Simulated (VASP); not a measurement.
# Li3BrO (Pm-3m) in VASP: notebook

One crystal, Li3BrO, is run at these levels: rSCAN, PBE+TS, PBE+D2, revPBE+D3(BJ); tasks: band structure, equation of state, phonons.

Program: VASP 6.6.1. These are calculated values, not measurements. Logs are shortened: lines on timing, memory, paths and dates and some standing lists are left out, and cuts for length are marked.

## Step 1: The structure

It takes space group Pm-3m (No. 221, cubic). The conventional cell has a = 4.056 Å, b = 4.056 Å, c = 4.056 Å, α = 90.00°, β = 90.00°, γ = 90.00°. Br (site symmetry m-3m) is surrounded by 12 Li at 2.87 Å. O (site symmetry m-3m) is surrounded by 6 Li at 2.03 Å. Around Li (site symmetry 4/mmm) lie 2 O at 2.03 Å.

## Step 2: Band structure, rSCAN, spin-orbit coupling, no magnetisation

Contents of INCAR:

```
SYSTEM = Li3BrO
PREC = Accurate
ENCUT = 520
EDIFF = 1E-6
ISMEAR = -4
SIGMA = 0.2
LREAL = .FALSE.
LASPH = .TRUE.
NELM = 80
ALGO = Normal
ISIF = 2
LWAVE = .FALSE.
LCHARG = .FALSE.
MAGMOM = 0 0 0 0 0 0 0 0 0 0 0 0 0 0 0
LORBIT = 11
LSORBIT = .TRUE.
GGA_COMPAT = .FALSE.
METAGGA = RSCAN
LMIXTAU = .TRUE.
NBANDS = 37
```

Contents of KPOINTS:

```
Automatic mesh
0
G
  5 5 5
  0 0 0
```

Contents of POSCAR:

```
Li3BrO
1.0
    4.0560000000      0.0000000000      0.0000000000
    0.0000000000      4.0560000000      0.0000000000
    0.0000000000      0.0000000000      4.0560000000
Br O Li
1 1 3
Cartesian
    2.0280000000      2.0280000000      2.0280000000
    0.0000000000      0.0000000000      0.0000000000
    0.0000000000      0.0000000000      2.0280000000
    0.0000000000      2.0280000000      0.0000000000
    2.0280000000      0.0000000000      0.0000000000
```

Contents of KPOINTS_OPT:

```
path GXMGRX,MR
15
line-mode
reciprocal
 0.0000000000  0.0000000000  0.0000000000  G
 0.0000000000  0.5000000000  0.0000000000  X

 0.0000000000  0.5000000000  0.0000000000  X
 0.5000000000  0.5000000000  0.0000000000  M

 0.5000000000  0.5000000000  0.0000000000  M
 0.0000000000  0.0000000000  0.0000000000  G

 0.0000000000  0.0000000000  0.0000000000  G
 0.5000000000  0.5000000000  0.5000000000  R

 0.5000000000  0.5000000000  0.5000000000  R
 0.0000000000  0.5000000000  0.0000000000  X

 0.5000000000  0.5000000000  0.0000000000  M
 0.5000000000  0.5000000000  0.5000000000  R
```

Potentials or basis: VASP PAW PBE potentials, release 64 (Br, O, Li_sv).

Command:

```sh
$ cat potpaw_PBE.64/Br/POTCAR potpaw_PBE.64/O/POTCAR potpaw_PBE.64/Li_sv/POTCAR > POTCAR
$ mpirun -np 1 vasp_ncl > vasp.out
```

OUTCAR:

```text
SYSTEM = Li3BrO
   PREC = Accurate
   ENCUT = 520
   EDIFF = 1E-6
   ISMEAR = -4
   LREAL = .FALSE.
   LASPH = .TRUE.
   NELM = 80
   ISIF = 2
   LORBIT = 11
   LSORBIT = .TRUE.
   METAGGA = RSCAN

 ion  position               nearest neighbor table
   1  0.500  0.500  0.500-
   2  0.000  0.000  0.000-   3 2.03   4 2.03   5 2.03   3 2.03   4 2.03   5 2.03
   3  0.000  0.000  0.500-   2 2.03   2 2.03
   4  0.000  0.500  0.000-   2 2.03   2 2.03
   5  0.500  0.000  0.000-   2 2.03   2 2.03

  LATTYP: Found a simple cubic cell.
 ALAT       =     4.0560000000

  Lattice vectors:

 A1 = (   4.0560000000,   0.0000000000,   0.0000000000)
 A2 = (   0.0000000000,   4.0560000000,   0.0000000000)
 A3 = (   0.0000000000,   0.0000000000,   4.0560000000)

Analysis of symmetry for initial positions (statically):
=====================================================================
 Subroutine PRICEL returns:
 Original cell was already a primitive cell.

 Routine SETGRP: Setting up the symmetry group for a
 simple cubic supercell.

 Subroutine GETGRP returns: Found 48 space group operations
 (whereof 48 operations were pure point group operations)
 out of a pool of 48 trial point group operations.

The static configuration has the point symmetry O_h .

Analysis of symmetry for dynamics (positions and initial velocities):
=====================================================================
 Subroutine PRICEL returns:
 Original cell was already a primitive cell.

 Routine SETGRP: Setting up the symmetry group for a
 simple cubic supercell.

 Subroutine GETGRP returns: Found 48 space group operations
 (whereof 48 operations were pure point group operations)
 out of a pool of 48 trial point group operations.

The dynamic configuration has the point symmetry O_h .

Analysis of structural, dynamic, and magnetic symmetry:
=====================================================================
 Subroutine PRICEL returns:
 Original cell was already a primitive cell.

 Routine SETGRP: Setting up the symmetry group for a
 simple cubic supercell.

 Subroutine GETGRP returns: Found 48 space group operations
 (whereof 48 operations were pure point group operations)
 out of a pool of 48 trial point group operations.

The overall configuration has the point symmetry O_h .

 Subroutine INISYM returns: Found 48 space group operations
 (whereof 48 operations are pure point group operations),
 and found     1 'primitive' translations

----------------------------------------------------------------------------------------

                                     Primitive cell

  volume of cell :      66.7258

  direct lattice vectors                    reciprocal lattice vectors
     4.056000000  0.000000000  0.000000000     0.246548323  0.000000000  0.000000000
     0.000000000  4.056000000  0.000000000     0.000000000  0.246548323  0.000000000
     0.000000000  0.000000000  4.056000000     0.000000000  0.000000000  0.246548323

  length of vectors
     4.056000000  4.056000000  4.056000000     0.246548323  0.246548323  0.246548323

  position of ions in fractional coordinates (direct lattice)
     0.500000000  0.500000000  0.500000000
     0.000000000  0.000000000  0.000000000
     0.000000000  0.000000000  0.500000000
     0.000000000  0.500000000  0.000000000
     0.500000000  0.000000000  0.000000000

  ion indices of the primitive-cell ions
   primitive index   ion index
                 1           1
                 2           2
                 3           3
                 4           4
                 5           5

----------------------------------------------------------------------------------------

[... 81 lines left out ...]
   METAGGA = RSCAN    functional components
   LHFCALC =     F    Hartree Fock is set to
   AEXX    =    0.0000 exact exchange contribution
   IVDW    =     0    specifies the selected vdW correction
   LEPSILON=     F    determine dielectric tensor
   LRPA    =     F    only Hartree local field effects (RPA)
 Fermi weights with tetrahedron method witout Bloechl corrections
  energy-cutoff  :      520.00
  volume of cell :       66.73
 maximum number of plane-waves:      3630
 NGX is ok and might be reduce to    30
   NGX = 15   NGY = 15   NGZ = 15

 number of electron      21.9999986 magnetization       0.0000000      0.0000000      0.0000000

 number of electron      21.9999986 magnetization      -0.0000000     -0.0000000     -0.0000000

 number of electron      21.9999986 magnetization      -0.0000000      0.0000000      0.0000000

 number of electron      21.9999986 magnetization      -0.0000000     -0.0000000      0.0000000

 Free energy of the ion-electron system (eV)
  ---------------------------------------------------
  ext. energy  EPLUGINS =         0.00000000
  ---------------------------------------------------
  free energy    TOTEN  =       -46.73025070 eV

  energy without entropy =      -46.73025070  energy(sigma->0) =      -46.73025070

 E-fermi :   1.2538     XC(G=0):  -9.4304

 val. band max:        1.1917235117   @ k =   0.4000   0.4000   0.0000
 cond. band min:       6.1245152574   @ k =   0.0000   0.0000   0.0000
 fundamental gap:      4.9327917457
 Fermi energy:         1.2537741299

 k-point     1 :       0.0000    0.0000    0.0000
  band No.  band energies     occupation
      1     -44.1217      1.00000
      2     -44.1217      1.00000
      3     -44.0807      1.00000
      4     -44.0807      1.00000
      5     -44.0807      1.00000
      6     -44.0807      1.00000
[... 359 lines left out ...]
     33      10.8549      0.00000
     34      10.8549      0.00000
 [bands above 34 left out]

------------------------ aborting loop because EDIFF is reached ----------------------------------------

  FORCE on cell =-STRESS in cart. coord.  units (eV):
  Direction    XX          YY          ZZ          XY          YZ          ZX
  --------------------------------------------------------------------------------------
  -------------------------------------------------------------------------------------
  Total       -1.6290181     -1.6290181     -1.6290181      0.0000000      0.0000000      0.0000000
  in kB      -39.1149383    -39.1149383    -39.1149383      0.0000000      0.0000000      0.0000000
  external PRESSURE =     -39.1149383 kB  Pullay stress =       0.0000000 kB

 VOLUME and BASIS-vectors are now :
 -----------------------------------------------------------------------------
  energy-cutoff  :      520.00
  volume of cell :       66.73
      direct lattice vectors                 reciprocal lattice vectors
     4.056000000  0.000000000  0.000000000     0.246548323  0.000000000  0.000000000
     0.000000000  4.056000000  0.000000000     0.000000000  0.246548323  0.000000000
     0.000000000  0.000000000  4.056000000     0.000000000  0.000000000  0.246548323

 POSITION                                       TOTAL-FORCE (eV/Angst)
 -----------------------------------------------------------------------------------
      2.02800      2.02800      2.02800         0.000000      0.000000      0.000000
      0.00000      0.00000      0.00000         0.000000      0.000000      0.000000
      0.00000      0.00000      2.02800         0.000000      0.000000      0.000000
      0.00000      2.02800      0.00000         0.000000      0.000000      0.000000
      2.02800      0.00000      0.00000         0.000000      0.000000      0.000000
 -----------------------------------------------------------------------------------
    total drift:                                0.000000      0.000000      0.000000

  FREE ENERGIE OF THE ION-ELECTRON SYSTEM (eV)
  ---------------------------------------------------
  free  energy   TOTEN  =       -46.7302507024 eV

  energy  without entropy=      -46.7302507024  energy(sigma->0) =      -46.73025070

 Spin-Orbit-Coupling matrix elements

 Ion:    1  E_soc:     -0.0472536
 l=   1
     0.0000000    -0.0078748    -0.0078748
    -0.0078748     0.0000000    -0.0078748
    -0.0078748    -0.0078748     0.0000000
 l=   2
     0.0000000    -0.0000002     0.0000000    -0.0000002    -0.0000006
    -0.0000002     0.0000000    -0.0000004    -0.0000002    -0.0000001
     0.0000000    -0.0000004     0.0000000    -0.0000004     0.0000000
    -0.0000002    -0.0000002    -0.0000004     0.0000000    -0.0000001
    -0.0000006    -0.0000001     0.0000000    -0.0000001     0.0000000
 l=   3
     0.0000000     0.0000000     0.0000000     0.0000000     0.0000000     0.0000000     0.0000000
     0.0000000     0.0000000     0.0000000     0.0000000     0.0000000     0.0000000     0.0000000
     0.0000000     0.0000000     0.0000000     0.0000000     0.0000000     0.0000000     0.0000000
     0.0000000     0.0000000     0.0000000     0.0000000     0.0000000     0.0000000     0.0000000
[... 69 lines left out ...]
 l=   2
     0.0000000     0.0000000     0.0000000     0.0000000     0.0000000
     0.0000000     0.0000000     0.0000000     0.0000000     0.0000000
     0.0000000     0.0000000     0.0000000     0.0000000     0.0000000
     0.0000000     0.0000000     0.0000000     0.0000000     0.0000000
     0.0000000     0.0000000     0.0000000     0.0000000     0.0000000
 l=   3
     0.0000000     0.0000000     0.0000000     0.0000000     0.0000000     0.0000000     0.0000000
     0.0000000     0.0000000     0.0000000     0.0000000     0.0000000     0.0000000     0.0000000
     0.0000000     0.0000000     0.0000000     0.0000000     0.0000000     0.0000000     0.0000000
     0.0000000     0.0000000     0.0000000     0.0000000     0.0000000     0.0000000     0.0000000
     0.0000000     0.0000000     0.0000000     0.0000000     0.0000000     0.0000000     0.0000000
     0.0000000     0.0000000     0.0000000     0.0000000     0.0000000     0.0000000     0.0000000
     0.0000000     0.0000000     0.0000000     0.0000000     0.0000000     0.0000000     0.0000000

 total charge

# of ion       s       p       d       tot
------------------------------------------
    1        1.602   3.348   0.008   4.958
    2        1.541   3.475   0.000   5.016
    3        2.015   0.019   0.000   2.034
    4        2.015   0.019   0.000   2.034
    5        2.015   0.019   0.000   2.034
--------------------------------------------------
tot          9.188   6.879   0.008  16.075

 magnetization (x)

# of ion       s       p       d       tot
------------------------------------------
    1        0.000   0.000  -0.000   0.000
    2        0.000   0.000   0.000   0.000
    3        0.000   0.000   0.000   0.000
    4        0.000   0.000   0.000   0.000
    5        0.000   0.000   0.000   0.000
--------------------------------------------------
tot          0.000   0.000  -0.000   0.000

 magnetization (y)

# of ion       s       p       d       tot
------------------------------------------
    1        0.000   0.000  -0.000  -0.000
    2        0.000   0.000   0.000   0.000
    3        0.000   0.000   0.000   0.000
    4        0.000   0.000   0.000   0.000
    5        0.000   0.000   0.000   0.000
--------------------------------------------------
tot          0.000   0.000  -0.000   0.000

 magnetization (z)

# of ion       s       p       d       tot
------------------------------------------
    1        0.000   0.000  -0.000  -0.000
    2        0.000   0.000   0.000   0.000
    3        0.000   0.000   0.000   0.000
    4        0.000   0.000   0.000   0.000
    5       -0.000   0.000   0.000   0.000
--------------------------------------------------
tot         -0.000   0.000  -0.000  -0.000
```

Run time: 23 min. Hardware: 1 thread of Intel Xeon Platinum 8488C (Sapphire Rapids), shared host; peak memory 0.37 GiB.

Results:

```
Free energy                                           : -46.7303 eV
Valence electrons inside the program's atomic spheres : Br 4.96; O 5.02; Li 2.03
```

Caveat: the cutoff is under 1.25 times the usual one of these potentials, so pressure, stress and relaxed cells hold a basis-set (Pulay) error; the PAW data sets were made with another functional, which shifts forces and pressure a little.

[end of part 1 of 3]
